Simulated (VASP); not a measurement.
# PIr2 (Fm-3m) in VASP: a series of runs

Runs on PIr2. Level: PBEsol+D3(BJ). Tasks: single point.

Everything below comes from runs of VASP 6.6.1. Logs are shortened: lines on timing, memory, paths and dates and some standing lists are left out, and cuts for length are marked.

## (1) The cell of the first run

It takes space group Fm-3m (No. 225, cubic). Conventional cell: a = 5.491 Å, b = 5.491 Å, c = 5.491 Å, α = 90.00°, β = 90.00°, γ = 90.00°. Within 3.1 Å of P (site symmetry m-3m) lie 8 Ir at 2.38 Å. Within 3.1 Å of Ir (site symmetry -43m) lie 4 P at 2.38 Å and 6 Ir at 2.75 Å.

## (2) Single point, PBEsol+D3(BJ)

INCAR

```
SYSTEM = PIr2
  PREC = Accurate
  ENCUT = 500
  EDIFF = 1E-6
  ISMEAR = 0
  SIGMA = 0.1
  LREAL = .False.
  LASPH = .True.
  NELM = 120
  ALGO = Normal
  ISIF = 2
  LWAVE = .False.
  LCHARG = .True.
  GGA = PS
  IVDW = 12
  LELF = .True.
  LVHAR = .True.
  NBANDS = 18
  GGA_COMPAT = .False.
```

KPOINTS

```
Automatic mesh
0
Gamma
  14 14 14
  0 0 0
```

POSCAR

```
PIr2
1.0
    0.0000000000      2.7456775582      2.7456775582
    2.7456775582      0.0000000000      2.7456775582
    2.7456775582      2.7456775582      0.0000000000
P Ir
1 2
Direct
    0.0000000000      0.0000000000      0.0000000000
    0.2500000000      0.2500000000      0.2500000000
    0.7500000000      0.7500000000      0.7500000000
```

Potentials or basis: VASP PAW PBE potentials, release 64 (P, Ir).

The run is started by

```console
$ cat potpaw_PBE.64/P/POTCAR potpaw_PBE.64/Ir/POTCAR > POTCAR
$ mpirun -np 1 vasp_std > vasp.out
```

OUTCAR:

```text
SYSTEM = PIr2
   PREC = Accurate
   ENCUT = 500
   EDIFF = 1E-6
   ISMEAR = 0
   LREAL = .False.
   LASPH = .True.
   NELM = 120
   ISIF = 2
   GGA = PS
   IVDW = 12
 IVDW          = 12

 ion  position               nearest neighbor table
   1  0.000  0.000  0.000-   3 2.38   3 2.38   3 2.38   2 2.38   2 2.38   2 2.38   3 2.38   2 2.38

   2  0.250  0.250  0.250-   1 2.38   1 2.38   1 2.38   1 2.38   3 2.75   3 2.75   3 2.75   3 2.75
                             3 2.75   3 2.75
   3  0.750  0.750  0.750-   1 2.38   1 2.38   1 2.38   1 2.38   2 2.75   2 2.75   2 2.75   2 2.75
                             2 2.75   2 2.75

  LATTYP: Found a face centered cubic cell.
 ALAT       =     5.4913551164

  Lattice vectors:

 A1 = (   0.0000000000,   2.7456775582,   2.7456775582)
 A2 = (   2.7456775582,   0.0000000000,   2.7456775582)
 A3 = (   2.7456775582,   2.7456775582,   0.0000000000)

Analysis of symmetry for initial positions (statically):
=====================================================================
 Subroutine PRICEL returns:
 Original cell was already a primitive cell.

 Routine SETGRP: Setting up the symmetry group for a
 face centered cubic supercell.

 Subroutine GETGRP returns: Found 48 space group operations
 (whereof 48 operations were pure point group operations)
 out of a pool of 48 trial point group operations.

The static configuration has the point symmetry O_h .

Analysis of symmetry for dynamics (positions and initial velocities):
=====================================================================
 Subroutine PRICEL returns:
 Original cell was already a primitive cell.

 Routine SETGRP: Setting up the symmetry group for a
 face centered cubic supercell.

 Subroutine GETGRP returns: Found 48 space group operations
 (whereof 48 operations were pure point group operations)
 out of a pool of 48 trial point group operations.

The dynamic configuration has the point symmetry O_h .

 Subroutine INISYM returns: Found 48 space group operations
 (whereof 48 operations are pure point group operations),
 and found     1 'primitive' translations

----------------------------------------------------------------------------------------

                                     Primitive cell

  volume of cell :      41.3979

  direct lattice vectors                    reciprocal lattice vectors
     0.000000000  2.745677558  2.745677558    -0.182104413  0.182104413  0.182104413
     2.745677558  0.000000000  2.745677558     0.182104413 -0.182104413  0.182104413
[... 87 lines left out ...]
   EDIFF  = 0.1E-05   stopping-criterion for ELM
   LREAL  =      F    real-space projection
   EDIFFG = 0.1E-04   stopping-criterion for IOM
   NSW    =      0    number of steps for IOM
   IBRION =     -1    ionic relax: 0-MD 1-quasi-New 2-CG
   NFREE  =      0    steps in history (QN), initial steepest desc. (CG)
   ISIF   =      2    stress and relaxation
   ISYM   =      2    0-nonsym 1-usesym 2-fastsym
   POTIM  = 0.5000    time-step for ionic-motion
   TEBEG  =    0.0;   TEEND  =   0.0 temperature during run
   PSTRESS=    0.0 pullay stress
   NELECT =      23.0000    total number of electrons
   NUPDOWN=      -1.0000    fix difference up-down
   EMIN   =  10.00;   EMAX   =-10.00  energy-range for DOS
   EFERMI =   0.00;   METHOD = LEGACY
   ISMEAR =     0;   SIGMA  =   0.10  broadening in eV -4-tet -1-fermi 0-gaus
   EFERMI_NEDOS =   21; number of points for ismear=-14 and -15
   IALGO  =     38    algorithm
   IMIX   =      4    mixing-type and parameters
     AMIX     =   0.40;   BMIX     =  1.00
     AMIX_MAG =   1.60;   BMIX_MAG =  1.00
  volume/ion in A,a.u.               =      13.80        93.12
  Fermi-wavevector in a.u.,A,eV,Ry     =   1.345833  2.543256 24.643784  1.811267
  Thomas-Fermi vector in A             =   2.473714
   LORBIT       =      0    0 simple, 1 ext, 2 COOP (PROOUT), +10 PAW based schemes
   GGA     = PS    functional components
   LHFCALC =     F    Hartree Fock is set to
   AEXX    =    0.0000 exact exchange contribution
   IVDW    =    12    specifies the selected vdW correction
   LEPSILON=     F    determine dielectric tensor
   LRPA    =     F    only Hartree local field effects (RPA)
 non-spin polarized calculation
 Gauss-broadening in eV      SIGMA  =   0.10
  energy-cutoff  :      500.00
  volume of cell :       41.40
 maximum number of plane-waves:      1067
   NGX = 15   NGY = 15   NGZ = 15

 number of electron      23.0000000 magnetization

 Free energy of the ion-electron system (eV)
  ---------------------------------------------------
  ext. energy  EPLUGINS =         0.00000000
  ---------------------------------------------------
  free energy    TOTEN  =       -26.68712794 eV

  energy without entropy =      -26.68389140  energy(sigma->0) =      -26.68550967

 E-fermi :  10.1989     XC(G=0): -13.2170

 val. band max:       10.1595829564   @ k =   0.3571   0.1429   0.0000
 cond. band min:      10.2087763548   @ k =   0.5000   0.3571   0.1429
 fundamental gap:      0.0491933984
 Fermi energy:        10.1988784007

 k-point     1 :       0.0000    0.0000    0.0000
  band No.  band energies     occupation
      1      -4.5373      2.00000
      2       2.3621      2.00000
      3       2.3621      2.00000
      4       2.3621      2.00000
      5       4.0208      2.00000
      6       4.0208      2.00000
[... 481 lines left out ...]
      5       4.5660      2.00000
      6       4.9924      2.00000
[... 10 lines left out ...]
     17      17.7614      0.00000
     18      17.7651      0.00000

 [... further k-points ...]

------------------------ aborting loop because EDIFF is reached ----------------------------------------

 Edisp (eV)   -1.85221

 E8    (eV) :    -1.2326

  FORCE on cell =-STRESS in cart. coord.  units (eV):
  Direction    XX          YY          ZZ          XY          YZ          ZX
  --------------------------------------------------------------------------------------
  -------------------------------------------------------------------------------------
  Total       0.36155     0.36155     0.36155    -0.00000    -0.00000     0.00000
  in kB      13.99264    13.99264    13.99264    -0.00000    -0.00000     0.00000
  external pressure =       13.99 kB  Pullay stress =        0.00 kB

 VOLUME and BASIS-vectors are now :
 -----------------------------------------------------------------------------
  energy-cutoff  :      500.00
  volume of cell :       41.40
      direct lattice vectors                 reciprocal lattice vectors
     0.000000000  2.745677558  2.745677558    -0.182104413  0.182104413  0.182104413
     2.745677558  0.000000000  2.745677558     0.182104413 -0.182104413  0.182104413
     2.745677558  2.745677558  0.000000000     0.182104413  0.182104413 -0.182104413

 POSITION                                       TOTAL-FORCE (eV/Angst)
 -----------------------------------------------------------------------------------
      0.00000      0.00000      0.00000        -0.000000      0.000000      0.000000
      1.37284      1.37284      1.37284         0.000000     -0.000000     -0.000000
      4.11852      4.11852      4.11852        -0.000000      0.000000      0.000000
 -----------------------------------------------------------------------------------
    total drift:                                0.000000      0.000000     -0.000000

  FREE ENERGIE OF THE ION-ELECTRON SYSTEM (eV)
  ---------------------------------------------------
  free  energy   TOTEN  =       -28.5393366532 eV

  energy  without entropy=      -28.5361001140  energy(sigma->0) =      -28.53771838
```

stdout:

```text
POSCAR found type information on POSCAR P Ir
 POSCAR found :  2 types and       3 ions
 scaLAPACK will be used
 -----------------------------------------------------------------------------
|                                                                             |
|                                                                             |
|     You enforced a specific xc type in the INCAR file but a different       |
|     I HOPE YOU KNOW WHAT YOU ARE DOING!                                     |
|                                                                             |
 -----------------------------------------------------------------------------

 LDA part: xc-table for (Slater+PW92), standard interpolation
 POSCAR, INCAR and KPOINTS ok, starting setup
 FFT: planning ... GRIDC
 FFT: planning ... GRID_SOFT
 FFT: planning ... GRID
 WAVECAR not read
 entering main loop
```

Wall time 51 s (1 thread of Intel Xeon (Emerald Rapids), shared host); peak memory 0.22 GiB.

What came out:

| Quantity | Value |
| --- | --- |
| Free energy | -28.5393 eV |
| Pressure | 1.4 GPa |
| Band gap on the k mesh | zero (an odd number of electrons rules out a gap without spin polarisation) |
| Dispersion energy per atom | -0.617 eV |

Levels at points of the mesh, in eV from the Fermi level:
| k point | band 10 | band 11 | band 12 | band 13 | band 14 | band 15 |
| --- | --- | --- | --- | --- | --- | --- |
| (0.00, 0.00, 0.00) | 0.49 | 1.71 | 1.71 | 4.57 | 4.57 | 4.57 |
| (0.50, 0.00, 0.00) | -2.71 | -2.71 | -2.60 | 3.99 | 4.58 | 4.58 |
| (0.50, 0.50, 0.00) | -0.93 | -0.93 | -0.04 | 1.55 | 1.82 | 5.61 |

Caveat: the PAW data sets were made with another functional, which shifts forces and pressure a little; spin-orbit coupling is left out, which moves the levels of the heavy elements.

## (3) Single point, PBEsol+D3(BJ) (14.21 Å³/atom)

This run uses another cell than the first one, of 14.21 Å³/atom.

INCAR

```
SYSTEM = PIr2
ALGO = Normal ; EDIFF = 1E-6
ENCUT = 500 ; GGA = PS
GGA_COMPAT = .FALSE. ; ISIF = 2
ISMEAR = 0 ; IVDW = 12
LASPH = .TRUE. ; LCHARG = .FALSE.
LREAL = .FALSE. ; LWAVE = .FALSE.
NBANDS = 18 ; NELM = 120
PREC = Accurate ; SIGMA = 0.1
```

KPOINTS

```
k-points
0
G
  14 14 14
  0 0 0
```

POSCAR

```
PIr2
1.0
    0.0000000000      2.7728642526      2.7728642526
    2.7728642526      0.0000000000      2.7728642526
    2.7728642526      2.7728642526      0.0000000000
P Ir
1 2
Direct
    0.0000000000      0.0000000000      0.0000000000
    0.2500000000      0.2500000000      0.2500000000
    0.7500000000      0.7500000000      0.7500000000
```

Potentials or basis: VASP PAW PBE potentials, release 64 (P, Ir).

The run is started by

```console
$ cat potpaw_PBE.64/P/POTCAR potpaw_PBE.64/Ir/POTCAR > POTCAR
$ mpirun -np 1 vasp_std > vasp.out
```

OUTCAR:

```text
SYSTEM = PIr2
   EDIFF = 1E-6
   ENCUT = 500
   GGA = PS
   ISIF = 2
   ISMEAR = 0
   IVDW = 12
   LASPH = .TRUE.
   LREAL = .FALSE.
   NELM = 120
   PREC = Accurate
 IVDW          = 12

 ion  position               nearest neighbor table
   1  0.000  0.000  0.000-   3 2.40   3 2.40   3 2.40   2 2.40   3 2.40   2 2.40   2 2.40   2 2.40

   2  0.250  0.250  0.250-   1 2.40   1 2.40   1 2.40   1 2.40   3 2.77   3 2.77   3 2.77   3 2.77
                             3 2.77   3 2.77
   3  0.750  0.750  0.750-   1 2.40   1 2.40   1 2.40   1 2.40   2 2.77   2 2.77   2 2.77   2 2.77
                             2 2.77   2 2.77

  LATTYP: Found a face centered cubic cell.
 ALAT       =     5.5457285052

  Lattice vectors:

 A1 = (   0.0000000000,   2.7728642526,   2.7728642526)
 A2 = (   2.7728642526,   0.0000000000,   2.7728642526)
 A3 = (   2.7728642526,   2.7728642526,   0.0000000000)

Analysis of symmetry for initial positions (statically):
=====================================================================
 Subroutine PRICEL returns:
 Original cell was already a primitive cell.

 Routine SETGRP: Setting up the symmetry group for a
 face centered cubic supercell.

[... 172 lines left out ...]
 cond. band min:       9.7457974861   @ k =  -0.1429   0.0714   0.0000
 fundamental gap:      0.0480307852
 Fermi energy:         9.7309586895

 k-point     1 :       0.0000    0.0000    0.0000
  band No.  band energies     occupation
      1      -4.7291      2.00000
      2       2.1751      2.00000
      3       2.1751      2.00000
      4       2.1751      2.00000
      5       3.8158      2.00000
      6       3.8158      2.00000
[... 481 lines left out ...]
      5       4.3379      2.00000
      6       4.7485      2.00000
[... 10 lines left out ...]
     17      17.1343      0.00000
     18      17.1514      0.00000

 [... further k-points ...]

------------------------ aborting loop because EDIFF is reached ----------------------------------------

 Edisp (eV)   -1.79771

 E8    (eV) :    -1.1964

  FORCE on cell =-STRESS in cart. coord.  units (eV):
  Direction    XX          YY          ZZ          XY          YZ          ZX
  --------------------------------------------------------------------------------------
  -------------------------------------------------------------------------------------
  Total      -2.07379    -2.07379    -2.07379     0.00000     0.00000     0.00000
  in kB     -77.92208   -77.92208   -77.92208     0.00000     0.00000     0.00000
  external pressure =      -77.92 kB  Pullay stress =        0.00 kB

 VOLUME and BASIS-vectors are now :
 -----------------------------------------------------------------------------
  energy-cutoff  :      500.00
  volume of cell :       42.64
      direct lattice vectors                 reciprocal lattice vectors
     0.000000000  2.772864253  2.772864253    -0.180318961  0.180318961  0.180318961
     2.772864253  0.000000000  2.772864253     0.180318961 -0.180318961  0.180318961
     2.772864253  2.772864253  0.000000000     0.180318961  0.180318961 -0.180318961

 POSITION                                       TOTAL-FORCE (eV/Angst)
 -----------------------------------------------------------------------------------
      0.00000      0.00000      0.00000        -0.000000      0.000000      0.000000
      1.38643      1.38643      1.38643         0.000000      0.000000      0.000000
      4.15930      4.15930      4.15930        -0.000000     -0.000000     -0.000000
 -----------------------------------------------------------------------------------
    total drift:                               -0.000000      0.000000      0.000000

  FREE ENERGIE OF THE ION-ELECTRON SYSTEM (eV)
  ---------------------------------------------------
  free  energy   TOTEN  =       -28.5141255556 eV

  energy  without entropy=      -28.5107606743  energy(sigma->0) =      -28.51244311
```

stdout:

```text
POSCAR found type information on POSCAR P Ir
 POSCAR found :  2 types and       3 ions
 scaLAPACK will be used
 -----------------------------------------------------------------------------
|                                                                             |
|                                                                             |
|     You enforced a specific xc type in the INCAR file but a different       |
|     I HOPE YOU KNOW WHAT YOU ARE DOING!                                     |
|                                                                             |
 -----------------------------------------------------------------------------

 LDA part: xc-table for (Slater+PW92), standard interpolation
 POSCAR, INCAR and KPOINTS ok, starting setup
 FFT: planning ... GRIDC
 FFT: planning ... GRID_SOFT
 FFT: planning ... GRID
 WAVECAR not read
 entering main loop
```

Wall time 75 s (1 thread of Intel Xeon 8481C, shared host); peak memory 0.23 GiB.

Results:

```
Free energy                : -28.5141 eV
Pressure                   : -7.8 GPa
Band gap on the k mesh     : zero (an odd number of electrons rules out a gap without spin polarisation)
Dispersion energy per atom : -0.599 eV
```

Caveat: the cell stands under tension; the PAW data sets were made with another functional, which shifts forces and pressure a little; spin-orbit coupling is left out, which moves the levels of the heavy elements.

## (4) Single point, PBEsol+D3(BJ) (14.63 Å³/atom)

This run uses another cell than the first one, of 14.63 Å³/atom.

INCAR

```
SYSTEM = PIr2
  PREC = Accurate
  ENCUT = 500
  EDIFF = 1E-6
  ISMEAR = 0
  SIGMA = 0.1
  LREAL = .FALSE.
  LASPH = .TRUE.
  NELM = 120
  ALGO = Normal
  ISIF = 2
  LWAVE = .FALSE.
  LCHARG = .TRUE.
  GGA = PS
  IVDW = 12
  LELF = .TRUE.
  LVHAR = .TRUE.
  NBANDS = 18
  GGA_COMPAT = .FALSE.
```

KPOINTS

```
Automatic mesh
0
G
  14 14 14
  0 0 0
```

POSCAR

```
PIr2
1.0
    0.0000000000      2.7995280446      2.7995280446
    2.7995280446      0.0000000000      2.7995280446
    2.7995280446      2.7995280446      0.0000000000
P Ir
1 2
Direct
    0.0000000000      0.0000000000      0.0000000000
    0.2500000000      0.2500000000      0.2500000000
    0.7500000000      0.7500000000      0.7500000000
```

The run is started by

```console
$ cat potpaw_PBE.64/P/POTCAR potpaw_PBE.64/Ir/POTCAR > POTCAR
$ mpirun -np 1 vasp_std > vasp.out
```

It took 48 s on 1 thread of Intel Xeon 8481C, shared host; peak memory 0.23 GiB.

Results (log left out):

| Property | Result |
| --- | --- |
| Free energy | -28.4237 eV |
| Pressure | -15.5 GPa |
| Band gap on the k mesh | zero (an odd number of electrons rules out a gap without spin polarisation) |
| Dispersion energy per atom | -0.582 eV |

Levels at points of the mesh, in eV from the Fermi level:
```csv
k point,band 9,band 10,band 11,band 12,band 13,band 14,band 15,band 16
"(0.00, 0.00, 0.00)",-0.51,0.35,1.52,1.52,4.28,4.28,4.28,4.90
"(0.50, 0.00, 0.00)",-2.67,-2.49,-2.49,-2.39,3.51,4.22,4.22,7.98
"(0.50, 0.50, 0.00)",-2.31,-0.82,-0.82,-0.07,1.39,1.63,5.19,6.23
```

Caveat: the cell stands under tension; the PAW data sets were made with another functional, which shifts forces and pressure a little; spin-orbit coupling is left out, which moves the levels of the heavy elements.

## (5) Single point, PBEsol+D3(BJ) (12.56 Å³/atom)

This run uses another cell than the first one, of 12.56 Å³/atom.

INCAR

```
SYSTEM = PIr2
PREC = Accurate
ENCUT = 500
EDIFF = 1E-6
ISMEAR = 0
SIGMA = 0.1
LREAL = .FALSE.
LASPH = .TRUE.
NELM = 120
ALGO = Normal
ISIF = 2
LWAVE = .FALSE.
LCHARG = .FALSE.
GGA = PS
IVDW = 12
NBANDS = 18
GGA_COMPAT = .FALSE.
```

KPOINTS is that of step 4.

POSCAR

```
PIr2
1.0
    0.0000000000      2.6607046266      2.6607046266
    2.6607046266      0.0000000000      2.6607046266
    2.6607046266      2.6607046266      0.0000000000
P Ir
1 2
Direct
    0.0000000000      0.0000000000      0.0000000000
    0.2500000000      0.2500000000      0.2500000000
    0.7500000000      0.7500000000      0.7500000000
```

The run is started by

```console
$ cat potpaw_PBE.64/P/POTCAR potpaw_PBE.64/Ir/POTCAR > POTCAR
$ mpirun -np 1 vasp_std > vasp.out
```

Wall time 1.8 min (1 thread of Intel Xeon 8481C, shared host); peak memory 0.21 GiB.

The run converged. Its results:

* Free energy: -28.0845 eV
* Pressure: 41.0 GPa
* Band gap on the k mesh: zero (an odd number of electrons rules out a gap without spin polarisation)
* Dispersion energy per atom: -0.679 eV

Levels at points of the mesh, in eV from the Fermi level:
| k point | band 9 | band 10 | band 11 | band 12 | band 13 | band 14 | band 15 | band 16 |
| --- | --- | --- | --- | --- | --- | --- | --- | --- |
| (0.00, 0.00, 0.00) | -0.61 | 0.67 | 2.05 | 2.05 | 5.05 | 5.05 | 5.05 | 5.31 |
| (0.50, 0.00, 0.00) | -3.39 | -3.12 | -3.12 | -2.96 | 4.84 | 5.22 | 5.22 | 8.74 |
| (0.50, 0.50, 0.00) | -2.94 | -1.14 | -1.14 | -0.01 | 1.86 | 2.16 | 6.34 | 7.60 |

Caveat: the cell stands under pressure; the PAW data sets were made with another functional, which shifts forces and pressure a little; spin-orbit coupling is left out, which moves the levels of the heavy elements.

## (6) Summary

```tsv
cell	gap on the mesh (eV)	pressure (GPa)
a = 3.883 Å, angles 60.0°, 3 atoms	none	1.4
a = 3.921 Å, angles 60.0°, 3 atoms	none	-7.8
a = 3.959 Å, angles 60.0°, 3 atoms	none	-15.5
a = 3.763 Å, angles 60.0°, 3 atoms	none	41.0
```

Alike in all rows: task single point; level PBEsol+D3(BJ); potentials or basis VASP PAW PBE potentials, release 64 (P, Ir); no spin polarisation; k mesh 14 × 14 × 14; cutoff (eV) 500; smearing gaussian 0.1 eV.

Caveats: the PAW data sets were made with another functional, which shifts forces and pressure a little; spin-orbit coupling is left out, which moves the levels of the heavy elements; the cell stands under tension (at least some runs); the cell stands under pressure (at least some runs).

Total energies depend on the potentials used, so only differences within one code and one set of settings carry meaning.

The gap in the log of VASP goes by the Fermi energy; the results here count the filled bands.